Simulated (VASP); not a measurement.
# TlBr (Pm-3m) in VASP: notebook

Aim: see how the results for TlBr move with the level of theory and the settings. Levels: PBEsol, r2SCAN. Tasks: single point.

All numbers are computed with VASP 6.6.1; they aren't measurements. Logs are shortened: lines on timing, memory, paths and dates and some standing lists are left out, and cuts for length are marked.

**1. The cell of the first run**

Symmetry: Pm-3m, No. 221, cubic system. Conventional cell: a = 3.980 Å, b = 3.980 Å, c = 3.980 Å, α = 90.00°, β = 90.00°, γ = 90.00°. Tl (site symmetry m-3m) has 8 Br at 3.45 Å and 6 Tl at 3.98 Å within 4.5 Å. Br (site symmetry m-3m) has 8 Tl at 3.45 Å and 6 Br at 3.98 Å within 4.5 Å.

**2. Single point, PBEsol**

Contents of INCAR:

```
  PREC = Accurate
  ENCUT = 500
  EDIFF = 1E-6
  ISMEAR = 0
  SIGMA = 0.01
  LREAL = False
  LASPH = True
  NELM = 120
  ALGO = Normal
  ISIF = 2
  LWAVE = False
  LCHARG = False
  GGA = PS
  NBANDS = 17
  GGA_COMPAT = False
  LUSENCCL = False
```

Contents of KPOINTS:

```
regular mesh
0
Gamma
  4 4 4
```

Contents of POSCAR:

```
TlBr
1.0
    3.9800000000      0.0000000000      0.0000000000
    0.0000000000      3.9800000000      0.0000000000
    0.0000000000      0.0000000000      3.9800000000
Tl Br
1 1
Direct
    0.0000000000      0.0000000000      0.0000000000
    0.5000000000      0.5000000000      0.5000000000
```

Potentials or basis: VASP PAW PBE potentials, release 64 (Tl_d, Br).

On the command line:

```
> cat potpaw_PBE.64/Tl_d/POTCAR potpaw_PBE.64/Br/POTCAR > POTCAR
> mpirun -np 1 vasp_std > vasp.out
```

OUTCAR:

```text
PREC = Accurate
   ENCUT = 500
   EDIFF = 1E-6
   ISMEAR = 0
   LREAL = False
   LASPH = True
   NELM = 120
   ISIF = 2
   GGA = PS

 ion  position               nearest neighbor table
   1  0.000  0.000  0.000-   2 3.45   2 3.45   2 3.45   2 3.45   2 3.45   2 3.45   2 3.45   2 3.45

   2  0.500  0.500  0.500-   1 3.45   1 3.45   1 3.45   1 3.45   1 3.45   1 3.45   1 3.45   1 3.45

  LATTYP: Found a simple cubic cell.
 ALAT       =     3.9800000000

  Lattice vectors:

 A1 = (   3.9800000000,   0.0000000000,   0.0000000000)
 A2 = (   0.0000000000,   3.9800000000,   0.0000000000)
 A3 = (   0.0000000000,   0.0000000000,   3.9800000000)

Analysis of symmetry for initial positions (statically):
=====================================================================
 Subroutine PRICEL returns:
 Original cell was already a primitive cell.

 Routine SETGRP: Setting up the symmetry group for a
 simple cubic supercell.

 Subroutine GETGRP returns: Found 48 space group operations
 (whereof 48 operations were pure point group operations)
 out of a pool of 48 trial point group operations.

The static configuration has the point symmetry O_h .

Analysis of symmetry for dynamics (positions and initial velocities):
=====================================================================
 Subroutine PRICEL returns:
 Original cell was already a primitive cell.

 Routine SETGRP: Setting up the symmetry group for a
 simple cubic supercell.

 Subroutine GETGRP returns: Found 48 space group operations
 (whereof 48 operations were pure point group operations)
 out of a pool of 48 trial point group operations.

The dynamic configuration has the point symmetry O_h .

 Subroutine INISYM returns: Found 48 space group operations
 (whereof 48 operations are pure point group operations),
 and found     1 'primitive' translations

----------------------------------------------------------------------------------------

                                     Primitive cell

  volume of cell :      63.0448

  direct lattice vectors                    reciprocal lattice vectors
     3.980000000  0.000000000  0.000000000     0.251256281  0.000000000  0.000000000
     0.000000000  3.980000000  0.000000000     0.000000000  0.251256281  0.000000000
     0.000000000  0.000000000  3.980000000     0.000000000  0.000000000  0.251256281

  length of vectors
     3.980000000  3.980000000  3.980000000     0.251256281  0.251256281  0.251256281

  position of ions in fractional coordinates (direct lattice)
     0.000000000  0.000000000  0.000000000
     0.500000000  0.500000000  0.500000000

  ion indices of the primitive-cell ions
   primitive index   ion index
                 1           1
                 2           2

----------------------------------------------------------------------------------------

 KPOINTS: regular mesh

Automatic generation of k-mesh.
 Grid dimensions read from file:
 generate k-points for:    4    4    4

 Generating k-lattice:

  Cartesian coordinates                     Fractional coordinates (reciprocal lattice)
     0.062814070  0.000000000  0.000000000     0.250000000  0.000000000  0.000000000
     0.000000000  0.062814070  0.000000000     0.000000000  0.250000000  0.000000000
     0.000000000  0.000000000  0.062814070     0.000000000  0.000000000  0.250000000

  Length of vectors
     0.062814070  0.062814070  0.062814070

  Shift w.r.t. Gamma in fractional coordinates (k-lattice)
     0.000000000  0.000000000  0.000000000

 Subroutine IBZKPT returns following result:
 ===========================================

 Found     10 irreducible k-points:

 Following reciprocal coordinates:
            Coordinates               Weight
  0.000000  0.000000  0.000000      1.000000
  0.250000  0.000000  0.000000      6.000000
  0.500000  0.000000  0.000000      3.000000
  0.250000  0.250000  0.000000     12.000000
  0.500000  0.250000  0.000000     12.000000
  0.500000  0.500000  0.000000      3.000000
  0.250000  0.250000  0.250000      8.000000
  0.500000  0.250000  0.250000     12.000000
  0.500000  0.500000  0.250000      6.000000
  0.500000  0.500000  0.500000      1.000000
   k-points           NKPTS =     10   k-points in BZ     NKDIM =     10   number of bands    NBANDS=     17
   number of dos      NEDOS =    301   number of ions     NIONS =      2
   total plane-waves  NPLWV =  27000
   dimension x,y,z NGX =    30 NGY =   30 NGZ =   30
   dimension x,y,z NGXF=    60 NGYF=   60 NGZF=   60
   ions per type =               1   1
   NGX,Y,Z   is equivalent  to a cutoff of  12.53, 12.53, 12.53 a.u.
   NGXF,Y,Z  is equivalent  to a cutoff of  25.06, 25.06, 25.06 a.u.
 SYSTEM =  unknown system
   PREC   = accura    normal or accurate (medium, high low for compatibility)
   ISTART =      0    job   : 0-new  1-cont  2-samecut
   ICHARG =      2    charge: 1-file 2-atom 10-const
   ISPIN  =      1    spin polarized calculation?
   LNONCOLLINEAR =      F non collinear calculations
   LSORBIT =      F    spin-orbit coupling
   LASPH  =      T    aspherical Exc in radial PAW
   ENCUT  =  500.0 eV  36.75 Ry    6.06 a.u.   7.26  7.26  7.26*2*pi/ulx,y,z
   NELM   =    120;   NELMIN=  2; NELMDL= -5     # of ELM steps
   EDIFF  = 0.1E-05   stopping-criterion for ELM
   LREAL  =      F    real-space projection
   EDIFFG = 0.1E-04   stopping-criterion for IOM
   NSW    =      0    number of steps for IOM
   IBRION =     -1    ionic relax: 0-MD 1-quasi-New 2-CG
   NFREE  =      0    steps in history (QN), initial steepest desc. (CG)
   ISIF   =      2    stress and relaxation
   ISYM   =      2    0-nonsym 1-usesym 2-fastsym
   POTIM  = 0.5000    time-step for ionic-motion
   TEBEG  =    0.0;   TEEND  =   0.0 temperature during run
   PSTRESS=    0.0 pullay stress
   NELECT =      20.0000    total number of electrons
   NUPDOWN=      -1.0000    fix difference up-down
   EMIN   =  10.00;   EMAX   =-10.00  energy-range for DOS
   EFERMI =   0.00;   METHOD = LEGACY
   ISMEAR =     0;   SIGMA  =   0.01  broadening in eV -4-tet -1-fermi 0-gaus
   EFERMI_NEDOS =   21; number of points for ismear=-14 and -15
   IALGO  =     38    algorithm
   IMIX   =      4    mixing-type and parameters
     AMIX     =   0.40;   BMIX     =  1.00
     AMIX_MAG =   1.60;   BMIX_MAG =  1.00
  volume/ion in A,a.u.               =      31.52       212.72
  Fermi-wavevector in a.u.,A,eV,Ry     =   1.116525  2.109926 16.961403  1.246628
  Thomas-Fermi vector in A             =   2.253140
   LORBIT       =      0    0 simple, 1 ext, 2 COOP (PROOUT), +10 PAW based schemes
   GGA     = PS    functional components
   LHFCALC =     F    Hartree Fock is set to
   AEXX    =    0.0000 exact exchange contribution
   IVDW    =     0    specifies the selected vdW correction
   LEPSILON=     F    determine dielectric tensor
   LRPA    =     F    only Hartree local field effects (RPA)
 non-spin polarized calculation
 Gauss-broadening in eV      SIGMA  =   0.01
  energy-cutoff  :      500.00
  volume of cell :       63.04
 maximum number of plane-waves:      1628
 NGX is ok and might be reduce to    30
   NGX = 15   NGY = 15   NGZ = 15

 number of electron      20.0000005 magnetization

 Free energy of the ion-electron system (eV)
  ---------------------------------------------------
  ext. energy  EPLUGINS =         0.00000000
  ---------------------------------------------------
  free energy    TOTEN  =        -6.00649365 eV

  energy without entropy =       -6.00649365  energy(sigma->0) =       -6.00649365

 E-fermi :   2.3758     XC(G=0):  -9.1800

 val. band max:        2.2557349512   @ k =   0.5000   0.0000   0.0000
 cond. band min:       3.9814662750   @ k =   0.5000   0.0000   0.0000
 fundamental gap:      1.7257313237
 Fermi energy:         2.3757645707

 k-point     1 :       0.0000    0.0000    0.0000
  band No.  band energies     occupation
      1     -11.4891      2.00000
      2      -7.8144      2.00000
      3      -7.8144      2.00000
      4      -7.6351      2.00000
      5      -7.6351      2.00000
      6      -7.6351      2.00000
[... 9 lines left out ...]
     16      13.2577      0.00000
     17      15.6575      0.00000

 k-point     2 :       0.2500    0.0000    0.0000
  band No.  band energies     occupation
      1     -11.3725      2.00000
      2      -7.8091      2.00000
      3      -7.7481      2.00000
      4      -7.6663      2.00000
      5      -7.6663      2.00000
      6      -7.6323      2.00000
[... 9 lines left out ...]
     16      14.1704      0.00000
     17      15.3869      0.00000

 k-point     3 :       0.5000    0.0000    0.0000
  band No.  band energies     occupation
      1     -11.2477      2.00000
      2      -7.8037      2.00000
      3      -7.6970      2.00000
      4      -7.6970      2.00000
      5      -7.6856      2.00000
      6      -7.6296      2.00000
[... 9 lines left out ...]
     16      15.2974      0.00000
     17      15.7514      0.00000

 k-point     4 :       0.2500    0.2500    0.0000
  band No.  band energies     occupation
      1     -11.2834      2.00000
      2      -7.7757      2.00000
      3      -7.7044      2.00000
      4      -7.6712      2.00000
      5      -7.6637      2.00000
      6      -7.6573      2.00000
[... 9 lines left out ...]
     16      13.0368      0.00000
     17      13.5387      0.00000

 k-point     5 :       0.5000    0.2500    0.0000
  band No.  band energies     occupation
      1     -11.1903      2.00000
      2      -7.7628      2.00000
      3      -7.6883      2.00000
      4      -7.6718      2.00000
      5      -7.6547      2.00000
      6      -7.6417      2.00000
[... 9 lines left out ...]
     16      13.6189      0.00000
     17      14.2202      0.00000

 k-point     6 :       0.5000    0.5000    0.0000
  band No.  band energies     occupation
      1     -11.1319      2.00000
      2      -7.7403      2.00000
      3      -7.6796      2.00000
      4      -7.6796      2.00000
      5      -7.6406      2.00000
      6      -7.5810      2.00000
[... 9 lines left out ...]
     16      12.6692      0.00000
     17      12.6692      0.00000

 k-point     7 :       0.2500    0.2500    0.2500
  band No.  band energies     occupation
      1     -11.2017      2.00000
      2      -7.7052      2.00000
      3      -7.7052      2.00000
      4      -7.6911      2.00000
      5      -7.6911      2.00000
      6      -7.6475      2.00000
[... 9 lines left out ...]
     16      13.2735      0.00000
     17      15.7401      0.00000

 k-point     8 :       0.5000    0.2500    0.2500
  band No.  band energies     occupation
      1     -11.1166      2.00000
      2      -7.7346      2.00000
      3      -7.6952      2.00000
      4      -7.6923      2.00000
      5      -7.6604      2.00000
      6      -7.6251      2.00000
[... 9 lines left out ...]
     16      13.1544      0.00000
     17      16.5242      0.00000

 k-point     9 :       0.5000    0.5000    0.2500
  band No.  band energies     occupation
      1     -11.0400      2.00000
      2      -7.7276      2.00000
      3      -7.7276      2.00000
      4      -7.7037      2.00000
      5      -7.6590      2.00000
      6      -7.5794      2.00000
[... 9 lines left out ...]
     16      13.9479      0.00000
     17      16.8191      0.00000

 k-point    10 :       0.5000    0.5000    0.5000
  band No.  band energies     occupation
      1     -10.9419      2.00000
      2      -7.7739      2.00000
      3      -7.7739      2.00000
      4      -7.7739      2.00000
      5      -7.5779      2.00000
      6      -7.5779      2.00000
[... 9 lines left out ...]
     16      14.9183      0.00000
     17      18.3760      0.00000

------------------------ aborting loop because EDIFF is reached ----------------------------------------

  FORCE on cell =-STRESS in cart. coord.  units (eV):
  Direction    XX          YY          ZZ          XY          YZ          ZX
  --------------------------------------------------------------------------------------
  -------------------------------------------------------------------------------------
  Total       -0.4202862     -0.4202862     -0.4202862      0.0000000      0.0000000     -0.0000000
  in kB      -10.6808679    -10.6808679    -10.6808679      0.0000000      0.0000000     -0.0000000
  external PRESSURE =     -10.6808679 kB  Pullay stress =       0.0000000 kB

 VOLUME and BASIS-vectors are now :
 -----------------------------------------------------------------------------
  energy-cutoff  :      500.00
  volume of cell :       63.04
      direct lattice vectors                 reciprocal lattice vectors
     3.980000000  0.000000000  0.000000000     0.251256281  0.000000000  0.000000000
     0.000000000  3.980000000  0.000000000     0.000000000  0.251256281  0.000000000
     0.000000000  0.000000000  3.980000000     0.000000000  0.000000000  0.251256281

 POSITION                                       TOTAL-FORCE (eV/Angst)
 -----------------------------------------------------------------------------------
      0.00000      0.00000      0.00000         0.000000      0.000000      0.000000
      1.99000      1.99000      1.99000         0.000000      0.000000      0.000000
 -----------------------------------------------------------------------------------
    total drift:                               -0.000000     -0.000000     -0.000000

  FREE ENERGIE OF THE ION-ELECTRON SYSTEM (eV)
  ---------------------------------------------------
  free  energy   TOTEN  =        -6.0064936481 eV

  energy  without entropy=       -6.0064936481  energy(sigma->0) =       -6.00649365
```

Wall time 6.5 s (1 × NVIDIA H100 80GB with 1 thread of AMD EPYC 7R13 (Zen 3), shared host); peak memory 1.3 GiB.

What came out:

- Free energy: -6.0065 eV
- Pressure: -1.1 GPa
- Band gap on the k mesh: 1.73 eV

Caveat: the PAW data sets were made with another functional, which shifts forces and pressure a little; spin-orbit coupling is left out, which moves the levels of the heavy elements. A hybrid or GW would open this gap; PBEsol tends to underestimate it.

**3. Single point, r2SCAN**

POSCAR is that of step 2.

Contents of INCAR.step1:

```
  ALGO = Normal
  EDIFF = 1E-5
  ENCUT = 550
  GGA = PE
  GGA_COMPAT = F
  ISMEAR = 0
  LASPH = T
  LCHARG = F
  LREAL = F
  LUSENCCL = F
  LWAVE = T
  NBANDS = 17
  NELM = 120
  PREC = Accurate
  SIGMA = 0.01
```

Contents of INCAR.step2:

```
  ALGO = Normal
  EDIFF = 1E-6
  ENCUT = 550
  GGA_COMPAT = F
  ISIF = 2
  ISMEAR = 0
  ISTART = 1
  LASPH = T
  LCHARG = F
  LMIXTAU = T
  LREAL = F
  LUSENCCL = F
  LWAVE = F
  METAGGA = R2SCAN
  NBANDS = 17
  NELM = 120
  PREC = Accurate
  SIGMA = 0.01
```

Contents of KPOINTS:

```
k-points
0
Gamma
  4 4 4
```

Potentials or basis: VASP PAW PBE potentials, release 64 (Tl_d, Br).

On the command line:

```
> cat potpaw_PBE.64/Tl_d/POTCAR potpaw_PBE.64/Br/POTCAR > POTCAR
> cp INCAR.step1 INCAR
> mpirun -np 1 vasp_std > vasp.out
> cp INCAR.step2 INCAR
> mpirun -np 1 vasp_std > vasp.out
```

Wall time 29 s (1 × NVIDIA H100 80GB with 1 thread of AMD EPYC 7R13 (Zen 3), shared host); peak memory 1.3 GiB.

The run converged. Its results:

```yaml
Free_energy: -68.3715 eV
Pressure: 0.4 GPa
Band_gap_on_the_k_mesh: 2.30 eV
```

Levels at points of the mesh, in eV from the valence-band top:
```csv
k point,band 6,band 7,band 8,band 9,band 10,band 11,band 12,band 13,band 14,band 15
"(0.00, 0.00, 0.00)",-10.28,-4.60,-1.35,-1.35,-1.35,7.55,7.55,7.73,7.73,7.73
"(0.50, 0.00, 0.00)",-10.28,-5.59,-0.86,-0.86,0.00,2.30,6.23,6.23,8.59,11.06
"(0.50, 0.50, 0.00)",-10.24,-3.73,-2.97,-2.97,-0.78,5.27,5.27,7.87,8.35,10.93
"(0.50, 0.50, 0.50)",-10.24,-2.74,-1.99,-1.99,-1.99,2.51,2.51,2.51,13.74,13.74
```

Caveat: the PAW data sets were made with another functional, which shifts forces and pressure a little; spin-orbit coupling is left out, which moves the levels of the heavy elements.
